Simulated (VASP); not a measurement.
# OsW (P-6m2) in VASP: single point with PBEsol

Aim: the single point of OsW with PBEsol.

All numbers are computed with VASP 6.6.1; they aren't measurements. Logs are shortened: lines on timing, memory, paths and dates and some standing lists are left out, and cuts for length are marked.

## (1) The cell of the first run

The structure is hexagonal, space group P-6m2 (No. 187). Conventional cell: a = 2.713 Å, b = 2.713 Å, c = 4.376 Å, α = 90.00°, β = 90.00°, γ = 120.00°. Os (site symmetry -6m2) has 6 W at 2.69 Å and 6 Os at 2.71 Å within 3.5 Å. Within 3.5 Å of W (site symmetry -6m2) lie 6 Os at 2.69 Å and 6 W at 2.71 Å.

## (2) Single point, PBEsol (Ru replaced by Os, lengths x 0.996, strained)

INCAR reads:

```
  PREC = Accurate
  ENCUT = 520
  EDIFF = 1E-6
  ISMEAR = 0
  SIGMA = 0.1
  LREAL = F
  LASPH = T
  NELM = 80
  ALGO = Fast
  ISIF = 2
  LWAVE = F
  LCHARG = F
  GGA = PS
  NBANDS = 18
```

KPOINTS reads:

```
Automatic mesh
0
Gamma
  18 18 10
```

POSCAR reads:

```
OsW
1.0
    2.7131450065      0.0000000000      0.0000000000
   -1.3565725033      2.3496524998      0.0000000000
    0.0000000000      0.0000000000      4.3756926522
Os W
1 1
Direct
    0.0000000000      0.0000000000      0.5000000000
    0.6666666700      0.3333333300      0.0000000000
```

Potentials or basis: VASP PAW PBE potentials, release 64 (Os, W_sv).

Command:

```
> cat potpaw_PBE.64/Os/POTCAR potpaw_PBE.64/W_sv/POTCAR > POTCAR
> mpirun -np 1 vasp_std > vasp.out
```

OUTCAR:

```text
PREC = Accurate
   ENCUT = 520
   EDIFF = 1E-6
   ISMEAR = 0
   LREAL = F
   LASPH = T
   NELM = 80
   ISIF = 2
   GGA = PS

 ion  position               nearest neighbor table
   1  0.000  0.000  0.500-   2 2.69   2 2.69   2 2.69   2 2.69   2 2.69   2 2.69
   2  0.667  0.333  0.000-   1 2.69   1 2.69   1 2.69   1 2.69   1 2.69   1 2.69

  LATTYP: Found a hexagonal cell.
 ALAT       =     2.7131450065
 C/A-ratio  =     1.6127750790

  Lattice vectors:

 A1 = (   2.7131450065,   0.0000000000,   0.0000000000)
 A2 = (  -1.3565725033,   2.3496524998,   0.0000000000)
 A3 = (   0.0000000000,   0.0000000000,   4.3756926522)

Analysis of symmetry for initial positions (statically):
=====================================================================
 Subroutine PRICEL returns:
 Original cell was already a primitive cell.

 Routine SETGRP: Setting up the symmetry group for a
 hexagonal supercell.

 Subroutine GETGRP returns: Found 12 space group operations
 (whereof 12 operations were pure point group operations)
 out of a pool of 24 trial point group operations.

The static configuration has the point symmetry D_3h.

Analysis of symmetry for dynamics (positions and initial velocities):
=====================================================================
 Subroutine PRICEL returns:
 Original cell was already a primitive cell.

 Routine SETGRP: Setting up the symmetry group for a
 hexagonal supercell.

 Subroutine GETGRP returns: Found 12 space group operations
 (whereof 12 operations were pure point group operations)
 out of a pool of 24 trial point group operations.

The dynamic configuration has the point symmetry D_3h.

 Subroutine INISYM returns: Found 12 space group operations
 (whereof 12 operations are pure point group operations),
 and found     1 'primitive' translations

----------------------------------------------------------------------------------------

                                     Primitive cell

  volume of cell :      27.8948

  direct lattice vectors                    reciprocal lattice vectors
     2.713145007  0.000000000  0.000000000     0.368575951  0.212797424  0.000000000
    -1.356572503  2.349652500  0.000000000     0.000000000  0.425594849  0.000000000
     0.000000000  0.000000000  4.375692652     0.000000000  0.000000000  0.228535247

  length of vectors
     2.713145007  2.713145007  4.375692652     0.425594849  0.425594849  0.228535247

  position of ions in fractional coordinates (direct lattice)
     0.000000000  0.000000000  0.500000000
     0.666666670  0.333333330  0.000000000

  ion indices of the primitive-cell ions
   primitive index   ion index
                 1           1
                 2           2

----------------------------------------------------------------------------------------

 KPOINTS: Automatic mesh

Automatic generation of k-mesh.
 Grid dimensions read from file:
 generate k-points for:   18   18   10

 Generating k-lattice:

  Cartesian coordinates                     Fractional coordinates (reciprocal lattice)
     0.020476442  0.011822079  0.000000000     0.055555556  0.000000000  0.000000000
     0.000000000  0.023644158  0.000000000     0.000000000  0.055555556  0.000000000
     0.000000000  0.000000000  0.022853525     0.000000000  0.000000000  0.100000000

  Length of vectors
     0.023644158  0.023644158  0.022853525

  Shift w.r.t. Gamma in fractional coordinates (k-lattice)
     0.000000000  0.000000000  0.000000000

 Subroutine IBZKPT returns following result:
 ===========================================

 Found    222 irreducible k-points:

 Following reciprocal coordinates:
            Coordinates               Weight
  0.000000  0.000000  0.000000      1.000000
  0.055556  0.000000  0.000000      6.000000
  0.111111  0.000000  0.000000      6.000000
  0.166667  0.000000  0.000000      6.000000
  0.222222  0.000000  0.000000      6.000000
  0.277778  0.000000  0.000000      6.000000
[... 16 lines left out ...]
  0.333333  0.111111  0.000000     12.000000
  0.388889  0.111111  0.000000     12.000000
 [... further k-points ...]
   k-points           NKPTS =    222   k-points in BZ     NKDIM =    222   number of bands    NBANDS=     18
   number of dos      NEDOS =    301   number of ions     NIONS =      2
   total plane-waves  NPLWV =  14400
   dimension x,y,z NGX =    20 NGY =   20 NGZ =   36
   dimension x,y,z NGXF=    40 NGYF=   40 NGZF=   72
   ions per type =               1   1
   NGX,Y,Z   is equivalent  to a cutoff of  12.25, 12.25, 13.68 a.u.
   NGXF,Y,Z  is equivalent  to a cutoff of  24.51, 24.51, 27.36 a.u.
 SYSTEM =  unknown system
   PREC   = accura    normal or accurate (medium, high low for compatibility)
   ISTART =      0    job   : 0-new  1-cont  2-samecut
   ICHARG =      2    charge: 1-file 2-atom 10-const
   ISPIN  =      1    spin polarized calculation?
   LNONCOLLINEAR =      F non collinear calculations
   LSORBIT =      F    spin-orbit coupling
   LASPH  =      T    aspherical Exc in radial PAW
   ENCUT  =  520.0 eV  38.22 Ry    6.18 a.u.   5.04  5.04  8.14*2*pi/ulx,y,z
   NELM   =     80;   NELMIN=  2; NELMDL= -5     # of ELM steps
   EDIFF  = 0.1E-05   stopping-criterion for ELM
   LREAL  =      F    real-space projection
   EDIFFG = 0.1E-04   stopping-criterion for IOM
   NSW    =      0    number of steps for IOM
   IBRION =     -1    ionic relax: 0-MD 1-quasi-New 2-CG
   NFREE  =      0    steps in history (QN), initial steepest desc. (CG)
   ISIF   =      2    stress and relaxation
   ISYM   =      2    0-nonsym 1-usesym 2-fastsym
   POTIM  = 0.5000    time-step for ionic-motion
   TEBEG  =    0.0;   TEEND  =   0.0 temperature during run
   PSTRESS=    0.0 pullay stress
   NELECT =      22.0000    total number of electrons
   NUPDOWN=      -1.0000    fix difference up-down
   EMIN   =  10.00;   EMAX   =-10.00  energy-range for DOS
   EFERMI =   0.00;   METHOD = LEGACY
   ISMEAR =     0;   SIGMA  =   0.10  broadening in eV -4-tet -1-fermi 0-gaus
   EFERMI_NEDOS =   21; number of points for ismear=-14 and -15
   IALGO  =     68    algorithm
   IMIX   =      4    mixing-type and parameters
     AMIX     =   0.40;   BMIX     =  1.00
     AMIX_MAG =   1.60;   BMIX_MAG =  1.00
  volume/ion in A,a.u.               =      13.95        94.12
  Fermi-wavevector in a.u.,A,eV,Ry     =   1.512544  2.858293 31.127248  2.287788
  Thomas-Fermi vector in A             =   2.622454
   LORBIT       =      0    0 simple, 1 ext, 2 COOP (PROOUT), +10 PAW based schemes
   GGA     = PS    functional components
   LHFCALC =     F    Hartree Fock is set to
   AEXX    =    0.0000 exact exchange contribution
   IVDW    =     0    specifies the selected vdW correction
   LEPSILON=     F    determine dielectric tensor
   LRPA    =     F    only Hartree local field effects (RPA)
 non-spin polarized calculation
 RMM-DIIS sequential band-by-band and
 Gauss-broadening in eV      SIGMA  =   0.10
  energy-cutoff  :      520.00
  volume of cell :       27.89
 maximum number of plane-waves:       772
   NGX = 11   NGY = 11   NGZ = 17

 number of electron      22.0000000 magnetization

 Free energy of the ion-electron system (eV)
  ---------------------------------------------------
  ext. energy  EPLUGINS =         0.00000000
  ---------------------------------------------------
  free energy    TOTEN  =       -25.71085177 eV

  energy without entropy =      -25.70340588  energy(sigma->0) =      -25.70712882

 E-fermi :  10.7968     XC(G=0): -14.3258

 val. band max:       10.7965765147   @ k =   0.2778   0.2778   0.5000
 cond. band min:      10.7988218219   @ k =   0.3333   0.2778   0.1000
 fundamental gap:      0.0022453072
 Fermi energy:        10.7968091764

 k-point     1 :       0.0000    0.0000    0.0000
  band No.  band energies     occupation
      1     -62.6365      2.00000
      2     -27.0543      2.00000
      3     -26.1793      2.00000
      4     -26.1793      2.00000
      5       0.5581      2.00000
      6       3.7837      2.00000
[... 10 lines left out ...]
     17      21.6632      0.00000
     18      24.5669      0.00000

 k-point     2 :       0.0556    0.0000    0.0000
  band No.  band energies     occupation
      1     -62.6325      2.00000
      2     -27.0487      2.00000
      3     -26.2262      2.00000
      4     -26.1897      2.00000
      5       0.6948      2.00000
      6       3.9117      2.00000
[... 10 lines left out ...]
     17      21.6790      0.00000
     18      24.8829      0.00000

 k-point     3 :       0.1111    0.0000    0.0000
  band No.  band energies     occupation
      1     -62.6206      2.00000
      2     -27.0325      2.00000
      3     -26.3595      2.00000
      4     -26.2195      2.00000
      5       1.0918      2.00000
      6       4.2689      2.00000
[... 10 lines left out ...]
     17      21.6686      0.00000
     18      25.7739      0.00000

 k-point     4 :       0.1667    0.0000    0.0000
  band No.  band energies     occupation
      1     -62.6025      2.00000
      2     -27.0076      2.00000
      3     -26.5597      2.00000
      4     -26.2647      2.00000
      5       1.7076      2.00000
      6       4.7560      2.00000
[... 10 lines left out ...]
     17      21.5393      0.00000
     18      26.9925      0.00000

 k-point     5 :       0.2222    0.0000    0.0000
  band No.  band energies     occupation
      1     -62.5801      2.00000
      2     -26.9768      2.00000
      3     -26.7990      2.00000
      4     -26.3197      2.00000
      5       2.4664      2.00000
      6       5.1417      2.00000
[... 10 lines left out ...]
     17      21.2714      0.00000
     18      27.2628      0.00000

 k-point     6 :       0.2778    0.0000    0.0000
  band No.  band energies     occupation
      1     -62.5563      2.00000
      2     -27.0464      2.00000
      3     -26.9438      2.00000
      4     -26.3776      2.00000
      5       3.2443      2.00000
      6       5.1722      2.00000
[... 10 lines left out ...]
     17      20.9346      0.00000
     18      25.9733      0.00000

 k-point     7 :       0.3333    0.0000    0.0000
  band No.  band energies     occupation
      1     -62.5337      2.00000
      2     -27.2727      2.00000
      3     -26.9126      2.00000
      4     -26.4315      2.00000
      5       3.8610      2.00000
      6       4.9875      2.00000
[... 10 lines left out ...]
     17      22.0794      0.00000
     18      23.8762      0.00000

 k-point     8 :       0.3889    0.0000    0.0000
  band No.  band energies     occupation
      1     -62.5153      2.00000
      2     -27.4530      2.00000
      3     -26.8870      2.00000
      4     -26.4750      2.00000
      5       4.1461      2.00000
      6       4.8599      2.00000
[... 10 lines left out ...]
     17      22.0267      0.00000
     18      23.0338      0.00000
[... 229 lines left out ...]
     17      21.4440      0.00000
     18      27.5177      0.00000

 k-point    20 :       0.1667    0.1111    0.0000
  band No.  band energies     occupation
      1     -62.5713      2.00000
      2     -26.9647      2.00000
      3     -26.8580      2.00000
      4     -26.3762      2.00000
      5       2.8151      2.00000
      6       5.5139      2.00000
[... 10 lines left out ...]
     17      21.1966      0.00000
     18      27.2516      0.00000

 k-point    21 :       0.2222    0.1111    0.0000
  band No.  band energies     occupation
      1     -62.5489      2.00000
      2     -27.0706      2.00000
      3     -26.9337      2.00000
      4     -26.4507      2.00000
      5       3.6098      2.00000
      6       5.5926      2.00000
[... 10 lines left out ...]
     17      21.5076      0.00000
     18      25.4353      0.00000

 k-point    22 :       0.2778    0.1111    0.0000
  band No.  band energies     occupation
      1     -62.5278      2.00000
      2     -27.2656      2.00000
      3     -26.9043      2.00000
      4     -26.5203      2.00000
      5       4.2702      2.00000
      6       5.3830      2.00000
[... 10 lines left out ...]
     17      22.7791      0.00000
     18      23.4768      0.00000

 k-point    23 :       0.3333    0.1111    0.0000
  band No.  band energies     occupation
      1     -62.5104      2.00000
      2     -27.4215      2.00000
      3     -26.8801      2.00000
      4     -26.5766      2.00000
      5       4.5838      2.00000
      6       5.2512      2.00000
[... 10 lines left out ...]
     17      21.7417      0.00000
     18      23.7694      0.00000

 k-point    24 :       0.3889    0.1111    0.0000
  band No.  band energies     occupation
      1     -62.4991      2.00000
      2     -27.5218      2.00000
      3     -26.8643      2.00000
      4     -26.6131      2.00000
      5       4.5893      2.00000
      6       5.2493      2.00000
[... 10 lines left out ...]
     17      21.7547      0.00000
     18      22.5852      0.00000

 [... further k-points ...]
[... 5 lines left out ...]
  --------------------------------------------------------------------------------------
  -------------------------------------------------------------------------------------
  Total        4.4902662      4.4902662      4.3763245     -0.0000000     -0.0000000      0.0000000
  in kB      257.9046782    257.9046782    251.3602795     -0.0000000     -0.0000000      0.0000000
  external PRESSURE =     255.7232120 kB  Pullay stress =       0.0000000 kB

 VOLUME and BASIS-vectors are now :
 -----------------------------------------------------------------------------
  energy-cutoff  :      520.00
  volume of cell :       27.89
      direct lattice vectors                 reciprocal lattice vectors
     2.713145007  0.000000000  0.000000000     0.368575951  0.212797424  0.000000000
    -1.356572503  2.349652500  0.000000000     0.000000000  0.425594849  0.000000000
     0.000000000  0.000000000  4.375692652     0.000000000  0.000000000  0.228535247

 POSITION                                       TOTAL-FORCE (eV/Angst)
 -----------------------------------------------------------------------------------
      0.00000      0.00000      2.18785         0.000000      0.000000      0.000000
      1.35657      0.78322      0.00000        -0.000000      0.000000      0.000000
 -----------------------------------------------------------------------------------
    total drift:                               -0.000013      0.000007      0.000000

  FREE ENERGIE OF THE ION-ELECTRON SYSTEM (eV)
  ---------------------------------------------------
  free  energy   TOTEN  =       -25.7108517670 eV

  energy  without entropy=      -25.7034058764  energy(sigma->0) =      -25.70712882
```

It took 89 s on 1 thread of Oxide Virtual Turin-like, shared host; peak memory 0.2 GiB.

Results:

```
Free energy            : -25.7109 eV
Pressure               : 25.6 GPa
Band gap on the k mesh : zero (bands 11 and 12 overlap by 3.27 eV)
```

Levels at points of the mesh, in eV from the Fermi level:
```
           k point  band 9  band 10  band 11  band 12  band 13  band 14
(0.00, 0.00, 0.00)   -1.64    -0.15    -0.15    -0.15    -0.15     0.84
(0.50, 0.00, 0.00)   -1.75    -1.35    -0.55     2.97     5.07     6.07
(0.00, 0.00, 0.50)   -2.55    -1.94    -1.40    -1.40     2.13     2.13
(0.50, 0.00, 0.50)   -0.55     0.56     1.46     1.67     3.11     4.55
```

Caveat: the cell differs from its parent crystal (Ru replaced by Os, lengths x 0.996, strained); the cell stands under pressure; the PAW data sets were made with another functional, which shifts forces and pressure a little; spin-orbit coupling is left out, which moves the levels of the heavy elements.
